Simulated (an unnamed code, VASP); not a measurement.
# BiTeI: VASP beside the unnamed code

Aim: how closely do two programs agree when they are given the same cell, functional and k mesh? The cell is taken from a series of VASP runs on this material, whose earlier steps may have relaxed, scaled or displaced it; both programs get it as it stands.

Main program and level: unnamed code; plane waves, with VASP 6.6.1 beside it; zone-centre phonons at PBE.

In doubt: the program warns that the response may not be converged on this k-mesh, which bears on the force constants and all frequencies.

**1. Set-up**

Symmetry: P3m1, No. 156, trigonal system. Conventional cell: a = 4.427 Å, b = 4.427 Å, c = 7.580 Å, α = 90.00°, β = 90.00°, γ = 120.00°. Nearest to Bi lie 3 Te at 3.07 Å and 3 I at 3.30 Å. Nearest to I lie 3 Bi at 3.30 Å. Te has 3 Bi at 3.07 Å nearest. Farther neighbours and most contacts between anions are not listed.

Coordinates:

```cif
data_structure
_symmetry_space_group_name_H-M 'P 1'
_symmetry_Int_Tables_number 1
_cell_length_a 4.4267
_cell_length_b 4.4267
_cell_length_c 7.5798
_cell_angle_alpha 90.000
_cell_angle_beta 90.000
_cell_angle_gamma 120.000
_cell_volume 128.63
loop_
_atom_site_label
_atom_site_type_symbol
_atom_site_fract_x
_atom_site_fract_y
_atom_site_fract_z
_atom_site_occupancy
Bi1 Bi 0.00000 0.00000 0.92301 1
I2 I 0.33333 0.66667 0.19783 1
Te3 Te 0.66667 0.33333 0.69846 1
```

**2. The unnamed code: zone-centre phonons, PBE**

The unnamed code runs on its default PAW (the set named soft_2) files.

Second derivatives magnify differences that forces hide, and they need a tight electronic threshold.

Contents of input.yaml:

```yaml
crystal:
  lattice:
    - [4.426749656, 0.0, 0.0]
    - [-2.213374828, 3.8336776583, 0.0]
    - [0.0, 0.0, 7.5797523822]
  atoms:
    - { symbol: Bi, position: [0.0, 0.0, 0.9230068273] }
    - { symbol: I, position: [0.3333333333, 0.6666666667, 0.197833059] }
    - { symbol: Te, position: [0.6666666667, 0.3333333333, 0.6984601037] }
hamiltonian:
  xc: pbe
  pseudopotentials: { kind: paw }
kpoints:
  mp_grid: { grid: [8, 8, 4] }
scf:
  occupations: { method: fixed }
phonons:
  method: dfpt
  qpoints: [[0, 0, 0]]
  dielectric: true
  rigid_motions: translations
```

Run with:

```bash
$ dft run input.yaml --threads 4 --pin off --max-ram 9216MiB --backend cpu --events-out ev --progress --plain --runs-dir out
```

Numbers of over 12 decimals in the logs are rounded to 6 here.

Log:

```text
Engine: dft, aarch64-unknown-linux-gnu
Pseudopotentials: kind: paw
Pseudopotential: Bi, paw, valence charge 15, recommended cutoff 420 eV (normal), Bi.paw
Pseudopotential: I, paw, valence charge 17, recommended cutoff 420 eV (normal), I.paw
Pseudopotential: Te, paw, valence charge 16, recommended cutoff 420 eV (normal), Te.paw
Functional definition: PBE
  parameter kappa = 0.804
  parameter beta = 0.066725
  exchange = pbe_x(kappa = kappa, mu = beta*pi^2/3)
  correlation = pbe_c(beta = beta)
Crystal: 3 atoms, lattice volume = 128.634 Å³
Basis set: ecut = 420 eV, 2527 PW (Γ), exchange–correlation on 60×60×108 points (8 copies of the dense FFT grid, shifted against one another)
Bands: 29, of which v1, the nominal top of the filled ones, is band 24 counted from 1 (23 counted from 0)
Symmetry: 6 space group operations
k-points: 78 of 256 (irreducible under 2 space group operations, time reversal used)
Non-local potential: Bi, projectors of the file, l = 0: 2, l = 1: 2, l = 2: 2, l = 3: 2
Non-local potential: I, projectors of the file, l = 0: 2, l = 1: 2, l = 2: 2, l = 3: 2
Non-local potential: Te, projectors of the file, l = 0: 2, l = 1: 2, l = 2: 2, l = 3: 2
PAW form: soft (Blöchl's): semilocal exchange-correlation on the pseudo side does not see the compensation charge
PAW one-centre angular grid: Bi, 590 points (default); XC on 64 Gauss nodes
PAW one-centre angular grid: I, 590 points (default); XC on 64 Gauss nodes
PAW one-centre angular grid: Te, 590 points (default); XC on 64 Gauss nodes
Initial density: superposition of atomic densities (neutral atoms: chi_scale 0, normalization atom), corrected by the library's trained network
Initial wavefunctions: pseudopotential atomic-orbital guess
Functional: x = pbe(κ = 0.804, μ = 0.219515), c = pbe(β = 0.066725)
SCF iter   1: F=—  HF=-26890.549314 eV  |F-HF|=—  |Δ(HF+E_count)|=         —  Δρ=1.18e-3  dr2=2.34e-3  ethr=1.77e-3  ⟨swp⟩=5.9  Hψ=8501  notcnv=0  defer=222
preconditioner: auto → Resta (q_TF=auto, 2.315 Å⁻¹)  ε∞=3.5  [insulator: Δε(μ)=1.343 eV  Ē_g=8.818 eV  n_scr=22 (ndim 8)  ℏωp=13.9 eV  f_vac=0.148  ε∞_Penn≈3.5]
SCF iter   2: F=—  HF=-26890.547389 eV  |F-HF|=—  |Δ(HF+E_count)|=   1.93e-3  Δρ=5.98e-4  dr2=3.75e-4  ethr=4.87e-6  ⟨swp⟩=3.0  Hψ=5275  notcnv=0  defer=231
SCF iter   3: F=—  HF=-26890.547611 eV  |F-HF|=—  |Δ(HF+E_count)|=   2.22e-4  Δρ=3.09e-4  dr2=9.29e-5  ethr=7.82e-7  ⟨swp⟩=2.6  Hψ=3613  notcnv=0  defer=231
SCF iter   4: F=—  HF=-26890.547763 eV  |F-HF|=—  |Δ(HF+E_count)|=   1.52e-4  Δρ=5.73e-5  dr2=6.62e-6  ethr=1.93e-7  ⟨swp⟩=2.0  Hψ=3039  notcnv=0  defer=226
SCF iter   5: F=—  HF=-26890.547769 eV  |F-HF|=—  |Δ(HF+E_count)|=   6.61e-6  Δρ=2.14e-5  dr2=1.18e-6  ethr=1.38e-8  ⟨swp⟩=2.1  Hψ=3026  notcnv=0  defer=175
SCF iter   6: F=—  HF=-26890.547774 eV  |F-HF|=—  |Δ(HF+E_count)|=   5.24e-6  Δρ=6.86e-6  dr2=1.50e-7  ethr=2.45e-9  ⟨swp⟩=2.6  Hψ=4300  notcnv=0  defer=161
SCF iter   7: F=—  HF=-26890.547774 eV  |F-HF|=—  |Δ(HF+E_count)|=   1.02e-7  Δρ=2.72e-6  dr2=2.06e-8  ethr=3.13e-10  ⟨swp⟩=2.1  Hψ=3597  notcnv=0  defer=161
SCF iter   8: F=—  HF=-26890.547775 eV  |F-HF|=—  |Δ(HF+E_count)|=   1.84e-8  Δρ=1.08e-6  dr2=2.33e-9  ethr=4.28e-11  ⟨swp⟩=2.0  Hψ=3586  notcnv=0  defer=161
SCF iter   9: F=—  HF=-26890.547775 eV  |F-HF|=—  |Δ(HF+E_count)|=   2.26e-9  Δρ=3.73e-7  dr2=1.99e-10  ethr=4.86e-12  ⟨swp⟩=2.0  Hψ=4056  notcnv=0  defer=161
SCF iter  10: F=-26890.547775 eV  HF=-26890.547775 eV  |F-HF|=2.91e-11  |Δ(HF+E_count)|=  1.31e-10  Δρ=8.79e-8  dr2=1.95e-11  ethr=1.00e-12  ⟨swp⟩=16.7  Hψ=18707  notcnv=0
SCF 1 converged in 10 iterations: F = -26890.547775 eV  dr2 = 1.95e-11
  greatest PAW one-centre occupation: 0.999 electrons in one spin orbital (limit 2), on the I atom at site 1 (counted from 0), in its partial waves of l = 2
NSCF: frozen V_eff on 2 k-points
DFPT response loops at Γ: preconditioner auto → Resta (q_TF=auto, 2.315 Å⁻¹)  ε∞=6.7 (no band partly filled); β = 1.00, the filter's whole step (`scf.mixing.beta` (0.50) is not read by the response loops at its default; to damp them type it under 1.00, their step now; it binds the ground state too); Broyden in place of MSR1
── the response to a field inside a basis, on 8×8×4 k-points: an SCF that follows is theirs, and a resumed run solves both again ──
Bands: 25, of which v1, the nominal top of the filled ones, is band 24 counted from 1 (23 counted from 0)
k-points: 72 of 256 (irreducible under 2 space group operations, time reversal used)
Initial density: handed on by an earlier stage of this run
Initial wavefunctions: pseudopotential atomic-orbital guess (no wavefunctions were taken with the density)
Eigensolver: Dense (72 Hₖ)
SCF iter   1: F=—  HF=-26890.537516 eV  |F-HF|=—  |Δ(HF+E_count)|=         —  Δρ=8.03e-5  dr2=2.62e-6  ethr=1.00e-1
preconditioner: auto → Resta (q_TF=auto, 2.315 Å⁻¹)  ε∞=4.9  [insulator: Δε(μ)=1.521 eV  Ē_g=6.990 eV  n_scr=22 (ndim 8)  ℏωp=13.9 eV  f_vac=0.148  ε∞_Penn≈4.9]
SCF iter   2: F=—  HF=-26890.537519 eV  |F-HF|=—  |Δ(HF+E_count)|=   3.51e-6  Δρ=4.34e-5  dr2=8.00e-7  ethr=5.45e-9
SCF iter   3: F=-26890.537521 eV  HF=-26890.537521 eV  |F-HF|=6.56e-8  |Δ(HF+E_count)|=   1.76e-6  Δρ=7.23e-6  dr2=8.22e-8  ethr=1.67e-9
SCF 1 converged in 3 iterations: F = -26890.537521 eV  dr2 = 8.22e-8
DFPT response loops at Γ: preconditioner auto → Resta (q_TF=auto, 2.315 Å⁻¹)  ε∞=6.3 (no band partly filled); β = 1.00, the filter's whole step (`scf.mixing.beta` (0.50) is not read by the response loops at its default; to damp them type it under 1.00, their step now; it binds the ground state too); Broyden in place of MSR1
WARN: field response: ε∞ stands inside a basis, on 8×8×4 points; the force constants stand on the 8×8×4 k-mesh, whose period is 10.87 times the interband length at k = (0.0000, 0.0000, -0.5000), direct gap 1.482 eV, under 14: take them and everything formed from them as unconverged, and compare with a denser kpoints.mp_grid
SCF converged after 10 iterations
Free energy (F): -26890.547775 eV
Harris-Foulkes:  -26890.547775 eV  (|F-HF|=2.91e-11)
Internal energy: -26890.547775 eV  (E = F + TS)
E sigma→0 (E₀):  -26890.547775 eV
Fermi energy:    5.367635 eV
--- Per-component energies (eV) ---
  E_band       = -850.105905
  E_kinetic    = 668.604136
  E_local      = -5684.640836  (includes V_loc(G=0)·N_el)
  E_nonlocal   = 160.058043
  E_hartree    = 2731.672168
  E_xc         = -403.133534
  E_vxc        = -375.941981  (∫ρ·V_xc dr)
  E_paw        = -20140.780552  (= ΣΔE_a)
  E_vpaw       = -1081.529032  (= ΣTr[D̂ρ^β])
  E_aug_tail   = -0.000619  (compensation charges beyond the density's cutoff)
  E_ewald      = -4222.326580
  E_smearing   = -0.000000  (= −TS)
  E_closure    = 0.000000  (closes the sum)
  Σ components = -26890.547775   (vs F -26890.547775, Δ=0.00e0)
--- Band table (eV; the first three rows and the last of 78) ---
  k-point 0: bands = [... 20 lower, 4.2746, 4.7718, 4.8379, 4.8379, 6.9635, 7.5736, 7.5736, 11.1583, ... 1 higher]
  k-point 1: bands = [... 20 lower, 4.2586, 4.8708, 4.8708, 5.0256, 6.8443, 7.5279, 7.5279, 11.5323, ... 1 higher]
  k-point 2: bands = [... 20 lower, 4.2440, 4.9028, 4.9028, 5.2360, 6.7176, 7.4823, 7.4823, 11.4849, ... 1 higher]
  k-point 77: bands = [... 20 lower, 2.9058, 4.1787, 4.4917, 5.0608, 7.7796, 8.4865, 8.5883, 11.3659, ... 1 higher]
--- Phonons (Γ-DFPT): 6 representative perturbations + reference, on 78 of 256 k-points (Σ response iterations 18) ---
  k mesh reduced under 2 symmetry operations, with k and −k counted as one. Each operation leaves every solved perturbation unchanged. A smaller set is not considered because the run solves the response to a homogeneous field
  ASR residual: 1.688e-4 → 0.000e0 eV/Å²; symmetrization residual: 4.715e-5 eV/Å²
  ASR residual per site (eV/Å²): 1.69e-4 9.92e-5 6.26e-5
  Γ frequencies (cm⁻¹): 0.00 0.00 0.00 58.54 58.54 94.44 102.84 102.84 144.62
  ε∞ (high-frequency dielectric tensor):
       11.440410     0.000000     0.000000
        0.000000    11.440410    -0.000000
        0.000000    -0.000000     5.287029
  ε⁰ (static dielectric tensor: ions relaxed, cell fixed):
       31.244470     0.000000     0.000000
        0.000000    31.244470     0.000000
        0.000000     0.000000     5.785781
  ε⁰ − ε∞ (ionic part):
       19.804060     0.000000     0.000000
        0.000000    19.804060     0.000000
        0.000000     0.000000     0.498751
  softest optical mode at Γ: 58.54 cm⁻¹; the repairs (sum rule, projections) moved no ω² at Γ by more than (1.06 cm⁻¹)²
  Born effective charges Z* (e; rows j = field, columns β = displacement):
    site 0:
         5.31315    0.00000    0.00000
         0.00000    5.31315    0.00000
         0.00000   -0.00000    1.19470
    site 1:
        -2.64412   -0.00000   -0.00000
         0.00000   -2.64412    0.00000
        -0.00000    0.00000   -1.05068
    site 2:
        -2.66903   -0.00000   -0.00000
        -0.00000   -2.66903   -0.00000
        -0.00000    0.00000   -0.14402
  Z* charge neutrality: 1.034e-2 e pre-enforcement
  solved inside a basis spanned on kpoints, on 8×8×4 k-points, its susceptibility summed on 14×14×8: ε∞ is read to err by 4.2e-2, Z* by 4.2e-2 e (field_mesh: kpoints solves on kpoints); Z* is corrected for what the basis lacks
  optical modes at Γ without the LO–TO term, one row a degenerate level:
      ω (cm⁻¹)  modes    IR ((D/Å)²/amu)
         58.54      2             6.6705
         94.44      1             0.1986
        102.84      2             4.6805
        144.62      1             0.1634
  optical modes at Γ + LO–TO along q̂ = [1.0000, 0.0000, 0.0000]:
      ω (cm⁻¹)  modes    IR ((D/Å)²/amu)
         58.54      1             3.3352
         78.49      1             0.8406
[...]
optical modes at Γ + LO–TO along q̂ = [0.0000, 1.0000, 0.0000]:
      ω (cm⁻¹)  modes    IR ((D/Å)²/amu)
[...]
94.44      1             0.1986
        102.84      1             2.3402
        126.76      1             4.8348
        144.62      1             0.1634
  optical modes at Γ + LO–TO along q̂ = [0.0000, 0.0000, 1.0000]:
      ω (cm⁻¹)  modes    IR ((D/Å)²/amu)
         58.54      2             6.6705
         97.54      1             0.1815
        102.84      2             4.6805
        146.48      1             0.1805
--- Phonons (arbitrary-q DFPT): 1 explicit q-point ---
  q = [0, 0, 0] (of the zone-centre solve; hermiticity 1.15e-5, symmetrization 2.29e-6): -0.00 -0.00 0.00 58.54 58.54 94.44 102.84 102.84 144.62
  sum rule: each row above includes the acoustic sum rule's correction from the zone centre's row sums; it moved no ω² by more than (0.47 cm⁻¹)²
```

Run time: 2.3 min. Hardware: 4 threads of Arm Neoverse V1, shared host; peak memory 1.5 GiB.

Reading the cycles: dr2 is the Hartree energy of the density residual (eV), the measure of convergence; HF is the Harris–Foulkes estimate of the energy, which meets the free energy F at convergence.

(Continued in part 2 of 3.)

[Lines on the potential files, build, host, timing and source positions are cut from VASP's logs without a mark.]

[Logs are printed without paths, hosts, clocks, repeated set-up lines and the standing remarks that a program may print on its own settings, such as how far it seeks lower states.]

[Hosts, paths, dates, database ids (printed as entryN), source tags and the programs' standing remarks are cut or masked in the printed files.]
